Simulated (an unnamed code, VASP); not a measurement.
# Cross-check of B (Boron) between VASP and the unnamed code

Aim: how closely do two programs agree when they are given the same cell, functional and k mesh? The structure shown is the end of the VASP relaxation below. Other levels of theory on this material are compared in a session of their own.

Program: the unnamed code. Level of theory: plane waves, with VASP 6.6.1 beside it; single point at r2SCAN. Results are calculated unless marked as measured.

**1. The structure**

It takes space group R-3m (No. 166, trigonal). The conventional cell has a = 4.900 Å, b = 4.900 Å, c = 12.517 Å, α = 90.00°, β = 90.00°, γ = 120.00°. Nearest to B lie 5 B at 1.77 to 1.80 Å. B has 6 B at 1.67 to 1.80 Å nearest.

**2. VASP: relaxation, r2SCAN**

This run makes the geometry at which the two programs are then compared.

Lines of VASP's logs that name or quote its potential files are left out.

INCAR

```
SYSTEM = B
PREC = Accurate
ENCUT = 520
EDIFF = 1E-07
NELM = 100
ISMEAR = 0
SIGMA = 0.03
LREAL = .FALSE.
ALGO = Normal
METAGGA = R2SCAN
LASPH = .TRUE.
NBANDS = 30
LORBIT = 11
LWAVE = .FALSE.
LCHARG = .FALSE.
KPAR = 16
IBRION = 2
NSW = 50
ISIF = 3
EDIFFG = -0.005
```

POSCAR

```
B
1.0
    2.4589500000      1.4196754444      4.1935000000
   -2.4589500000      1.4196754444      4.1935000000
    0.0000000000     -2.8393508888      4.1935000000
B
12
Direct
    0.7788200000      0.7788200000      0.3694000000
    0.3694000000      0.7788200000      0.7788200000
    0.7788200000      0.3694000000      0.7788200000
    0.6306000000      0.2211800000      0.2211800000
    0.2211800000      0.2211800000      0.6306000000
    0.2211800000      0.6306000000      0.2211800000
    0.9898100000      0.9898100000      0.3463900000
    0.3463900000      0.9898100000      0.9898100000
    0.9898100000      0.3463900000      0.9898100000
    0.6536100000      0.0101900000      0.0101900000
    0.0101900000      0.0101900000      0.6536100000
    0.0101900000      0.6536100000      0.0101900000
```

KPOINTS

```
Automatic mesh
0
Gamma
8 8 8
0 0 0
```

Potentials, in the order of the species: B (PBE family, release 64).

The run is started by

```console
mpirun -np 16 vasp_std
```

Numbers of over 12 decimals in the logs are rounded to 6 here.

The log of the run:

```text
[banner, memory and clock lines left out]
running   16 mpi-ranks, on    1 nodes
 distrk:  each k-point on    1 cores,   16 groups
 distr:  one band on    1 cores,    1 groups

 POSCAR found type information on POSCAR B
 POSCAR found :  1 types and      12 ions
|                                                                             |
|           W    W    AA    RRRRR   N    N  II  N    N   GGGG   !!!           |
|           W    W   A  A   R    R  NN   N  II  NN   N  G    G  !!!           |
|           W    W  A    A  R    R  N N  N  II  N N  N  G       !!!           |
|           W WW W  AAAAAA  RRRRR   N  N N  II  N  N N  G  GGG   !            |
|           WW  WW  A    A  R   R   N   NN  II  N   NN  G    G                |
|           W    W  A    A  R    R  N    N  II  N    N   GGGG   !!!           |
|                                                                             |
|     For optimal performance we recommend to set                             |
|       NCORE = 2 up to number-of-cores-per-socket                            |
|     NCORE specifies how many cores store one orbital (NPAR=cpu/NCORE).      |
|     This setting can greatly improve the performance of VASP for DFT.       |
|     The default, NCORE=1 might be grossly inefficient on modern             |
|     multi-core architectures or massively parallel machines. Do your        |
|     Unfortunately you need to use the default for GW and RPA                |
|     calculations (for HF NCORE is supported but not extensively tested      |
|     yet).                                                                   |
|                                                                             |

|                                                                             |
|               ----> ADVICE to this user running VASP <----                  |
|                                                                             |
|     You enforced a specific xc type in the INCAR file but a different       |
|     [... a line on the potential file left out ...]
|     I HOPE YOU KNOW WHAT YOU ARE DOING!                                     |
|                                                                             |

 LDA part: xc-table for (None), standard interpolation
 POSCAR, INCAR and KPOINTS ok, starting setup
 FFT: planning ... GRIDC
 FFT: planning ... GRID_SOFT
 FFT: planning ... GRID
 WAVECAR not read
 entering main loop
       N       E                     dE             d eps       ncg     rms          rms(c)
DAV:   1     0.648569211283E+02    0.64857E+02   -0.17201E+04  3900   0.114E+03
DAV:   2    -0.915374609620E+02   -0.15639E+03   -0.14828E+03  4866   0.222E+02
DAV:   3    -0.973709434202E+02   -0.58335E+01   -0.57824E+01  5240   0.384E+01
DAV:   4    -0.974116611291E+02   -0.40718E-01   -0.40674E-01  5122   0.336E+00
DAV:   5    -0.974120482518E+02   -0.38712E-03   -0.38707E-03  5062   0.316E-01    0.113E+01
DAV:   6    -0.884511341649E+02    0.89609E+01   -0.40833E+00  4580   0.115E+01    0.661E+00
DAV:   7    -0.881253561274E+02    0.32578E+00   -0.18496E+00  4814   0.693E+00    0.215E+00
DAV:   8    -0.881112859831E+02    0.14070E-01   -0.24045E-01  4660   0.278E+00    0.311E-01
DAV:   9    -0.881117038535E+02   -0.41787E-03   -0.12639E-02  4834   0.656E-01    0.133E-01
DAV:  10    -0.881121507730E+02   -0.44692E-03   -0.14859E-03  4786   0.216E-01    0.397E-02
DAV:  11    -0.881121704273E+02   -0.19654E-04   -0.10806E-04  5038   0.640E-02    0.175E-02
DAV:  12    -0.881121748116E+02   -0.43842E-05   -0.25076E-05  4814   0.297E-02    0.403E-03
DAV:  13    -0.881121752489E+02   -0.43739E-06   -0.32769E-06  5176   0.103E-02    0.134E-03
DAV:  14    -0.881121754810E+02   -0.23205E-06   -0.25423E-07  3802   0.267E-03    0.369E-04
DAV:  15    -0.881121755776E+02   -0.96623E-07   -0.19057E-08  3072   0.824E-04
   1 F= -.88112176E+02 E0= -.88112176E+02  d E =-.881122E+02
[...]
2 F= -.88108069E+02 E0= -.88108069E+02  d E =0.410650E-02
[...]
3 F= -.88128240E+02 E0= -.88128240E+02  d E =-.160641E-01
[...]
4 F= -.88128379E+02 E0= -.88128379E+02  d E =-.139485E-03
[...]
5 F= -.88128824E+02 E0= -.88128824E+02  d E =-.584047E-03
[...]
6 F= -.88128885E+02 E0= -.88128885E+02  d E =-.611081E-04
 trial-energy change:   -0.000061  1 .order   -0.000063   -0.000164    0.000037
 step:   0.6537(harm=  0.6623)  dis= 0.00047  next Energy=   -88.128888 (dE=-0.647E-04)
 bond charge predicted
       N       E                     dE             d eps       ncg     rms          rms(c)
DAV:   1    -0.881288911760E+02   -0.63726E-05   -0.17252E-04  4254   0.719E-02    0.366E-03
DAV:   2    -0.881288907472E+02    0.42881E-06   -0.46293E-06  5000   0.126E-02    0.164E-03
DAV:   3    -0.881288906480E+02    0.99197E-07   -0.74748E-07  4912   0.455E-03
   7 F= -.88128891E+02 E0= -.88128891E+02  d E =-.669493E-04
 curvature:  -0.36 expect dE=-0.211E-05 dE for cont linesearch -0.183E-07
 trial: gam= 0.00487 g(F)=  0.512E-05 g(S)=  0.710E-06 ort = 0.334E-05 (trialstep = 0.780E+00)
 search vector abs. value=  0.587E-05
 reached required accuracy - stopping structural energy minimisation
```

Hardware: 16 MPI ranks of Intel Xeon Platinum 8488C (Sapphire Rapids), shared host.

Parts of OUTCAR (step 2):

```text
ion  position               nearest neighbor table
   1  0.779  0.779  0.369-   4 1.79   6 1.79   7 1.80  10 1.81  12 1.81   3 2.01   2 2.01
   2  0.369  0.779  0.779-   6 1.79   5 1.79   8 1.80  12 1.81  11 1.81   1 2.01   3 2.01
   3  0.779  0.369  0.779-   4 1.79   5 1.79   9 1.80  10 1.81  11 1.81   1 2.01   2 2.01
   4  0.631  0.221  0.221-   3 1.79   1 1.79  10 1.80   9 1.81   7 1.81   5 2.01   6 2.01
   5  0.221  0.221  0.631-   2 1.79   3 1.79  11 1.80   9 1.81   8 1.81   6 2.01   4 2.01
   6  0.221  0.631  0.221-   2 1.79   1 1.79  12 1.80   8 1.81   7 1.81   5 2.01   4 2.01
   7  0.990  0.990  0.346-  11 1.67   9 1.75   8 1.75   1 1.80   6 1.81   4 1.81
   8  0.346  0.990  0.990-  10 1.67   7 1.75   9 1.75   2 1.80   6 1.81   5 1.81
   9  0.990  0.346  0.990-  12 1.67   7 1.75   8 1.75   3 1.80   4 1.81   5 1.81
  10  0.654  0.010  0.010-   8 1.67  11 1.75  12 1.75   4 1.80   3 1.81   1 1.81
  11  0.010  0.010  0.654-   7 1.67  10 1.75  12 1.75   5 1.80   2 1.81   3 1.81
  12  0.010  0.654  0.010-   9 1.67  11 1.75  10 1.75   6 1.80   2 1.81   1 1.81

  LATTYP: Found a trigonal (rhomboedric) cell.
 ALAT       =     5.0643218421
 COS(alpha) =     0.5284944640

 Subroutine GETGRP returns: Found 12 space group operations
 (whereof 12 operations were pure point group operations)

The static configuration has the point symmetry D_3d.

 Found     65 irreducible k-points:

   k-points           NKPTS =     65   k-points in BZ     NKDIM =     65   number of bands    NBANDS=     30

   dimension x,y,z NGX =    40 NGY =   40 NGZ =   40
   dimension x,y,z NGXF=    80 NGYF=   80 NGZF=   80

   ENCUT  =  520.0 eV  38.22 Ry    6.18 a.u.   9.42  9.42  9.42*2*pi/ulx,y,z

   NELECT =      36.0000    total number of electrons

 k-points in reciprocal lattice and weights: Automatic mesh
   0.00000000  0.00000000  0.00000000       0.002
   0.12500000  0.00000000  0.00000000       0.012
   0.25000000  0.00000000  0.00000000       0.012
   0.37500000 -0.00000000  0.00000000       0.012
   0.50000000  0.00000000  0.00000000       0.006
   0.12500000  0.12500000  0.00000000       0.012
   0.25000000  0.12500000 -0.00000000       0.023
   0.37500000  0.12500000  0.00000000       0.023
   0.50000000  0.12500000  0.00000000       0.023
[...]
-0.37500000  0.50000000  0.37500000       0.012
   0.50000000  0.50000000  0.50000000       0.002

 average (electrostatic) potential at core
       1 -28.2636       2 -28.2636       3 -28.2636       4 -28.2636       5 -28.2636
       6 -28.2636       7 -26.7353       8 -26.7353       9 -26.7353      10 -26.7353
      11 -26.7353      12 -26.7353

 E-fermi :   6.0446

 k-point     1 :       0.0000    0.0000    0.0000
  band No.  band energies     occupation
    ...
     14       1.2732      2.00000
     15       4.5134      2.00000
     16       4.9834      2.00000
     17       4.9834      2.00000
     18       5.5251      2.00000
     19       7.5717      0.00000
     20      10.8063      0.00000
     21      10.8063      0.00000
     22      11.0124      0.00000
     23      11.0124      0.00000
    ...

 k-point     2 :       0.1250    0.0000    0.0000
  band No.  band energies     occupation
    ...
     14       1.7235      2.00000
     15       4.3447      2.00000
     16       4.7212      2.00000
     17       4.7917      2.00000
     18       5.2044      2.00000
     19       7.7131      0.00000
     20       9.9433      0.00000
     21      10.2771      0.00000
     22      11.6215      0.00000
     23      11.8967      0.00000
    ...

 k-point     3 :       0.2500    0.0000    0.0000
  band No.  band energies     occupation
    ...
     14       2.6400      2.00000
     15       3.4624      2.00000
     16       3.6425      2.00000
     17       4.2823      2.00000
     18       5.1805      2.00000
     19       8.1293      0.00000
     20       9.4999      0.00000
     21      10.1224      0.00000
     22      11.2342      0.00000
     23      12.1167      0.00000
    ...

  Total        0.0093535      0.0093535     -0.0012942      0.0000000      0.0000000     -0.0000000
  in kB        0.1727623      0.1727623     -0.0239045      0.0000000      0.0000000     -0.0000000
  external PRESSURE =       0.1072067 kB  Pullay stress =       0.0000000 kB

  energy-cutoff  :      520.00
  volume of cell :       86.74
      direct lattice vectors                 reciprocal lattice vectors
     2.449845571  1.414419000  4.172227436     0.204094497  0.117834013  0.079893376
    -2.449845571  1.414419000  4.172227436    -0.204094497  0.117834013  0.079893376
     0.000000000 -2.828838000  4.172227436     0.000000000 -0.235668026  0.079893376

 POSITION                                       TOTAL-FORCE (eV/Angst)
 -----------------------------------------------------------------------------------
      0.00000      1.16283      8.04084        -0.000000      0.002058     -0.003525
     -1.00704     -0.58141      8.04084        -0.001783     -0.001029     -0.003525
      1.00704     -0.58141      8.04084         0.001783     -0.001029     -0.003525
      1.00704      0.58141      4.47584         0.001783      0.001029      0.003525
      0.00000     -1.16283      4.47584        -0.000000     -0.002058      0.003525
     -1.00704      0.58141      4.47584        -0.001783      0.001029      0.003525
      0.00000      1.82308      9.70412        -0.000000     -0.000235     -0.000989
     -1.57883     -0.91154      9.70412         0.000204      0.000117     -0.000989
      1.57883     -0.91154      9.70412        -0.000204      0.000117     -0.000989
      1.57883      0.91154      2.81257        -0.000204     -0.000117      0.000989
      0.00000     -1.82308      2.81257        -0.000000      0.000235      0.000989
     -1.57883      0.91154      2.81257         0.000204     -0.000117      0.000989
 -----------------------------------------------------------------------------------
    total drift:                                0.000000     -0.000000     -0.000000

  FREE ENERGIE OF THE ION-ELECTRON SYSTEM (eV)
  ---------------------------------------------------
  free  energy   TOTEN  =       -88.1288906480 eV

  energy  without entropy=      -88.1288906480  energy(sigma->0) =      -88.12889065

 reached required accuracy - stopping structural energy minimisation

 total charge
# of ion       s       p       d       tot
------------------------------------------
    1        0.671   1.286   0.000   1.957
    2        0.671   1.286   0.000   1.957
    3        0.671   1.286   0.000   1.957
    4        0.671   1.286   0.000   1.957
    5        0.671   1.286   0.000   1.957
    6        0.671   1.286   0.000   1.957
    7        0.722   1.405   0.000   2.127
    8        0.722   1.405   0.000   2.127
    9        0.722   1.405   0.000   2.127
   10        0.722   1.405   0.000   2.127
   11        0.722   1.405   0.000   2.127
   12        0.722   1.405   0.000   2.127
--------------------------------------------------
tot          8.357  16.145   0.000  24.502

[... 3 further parts left out ...]
```

CONTCAR:

```
B
   1.00000000000000
     2.4498455710448135    1.4144189998921695    4.1722274355359037
    -2.4498455710448135    1.4144189998921695    4.1722274355359037
     0.0000000000000000   -2.8288379997843389    4.1722274355359037
  B
    12
Direct
     0.7794306267337903    0.7794306267337903    0.3683686114240476
     0.3683686114240479    0.7794306267337900    0.7794306267337903
     0.7794306267337900    0.3683686114240479    0.7794306267337903
     0.6316313885759524    0.2205693732662099    0.2205693732662097
     0.2205693732662097    0.2205693732662097    0.6316313885759526
     0.2205693732662099    0.6316313885759524    0.2205693732662097
     0.9901149497674240    0.9901149497674240    0.3456537967106385
     0.3456537967106386    0.9901149497674238    0.9901149497674240
     0.9901149497674238    0.3456537967106386    0.9901149497674240
     0.6543462032893613    0.0098850502325763    0.0098850502325761
     0.0098850502325761    0.0098850502325761    0.6543462032893615
     0.0098850502325763    0.6543462032893613    0.0098850502325761
```

(Continued in part 2 of 2.)

[Lines on the potential files, build, host, timing and source positions are cut from VASP's logs without a mark.]

[Logs are printed without paths, hosts, clocks, repeated set-up lines and the standing remarks that a program may print on its own settings, such as how far it seeks lower states.]

[Hosts, paths, dates, database ids (printed as entryN), source tags and the programs' standing remarks are cut or masked in the printed files.]
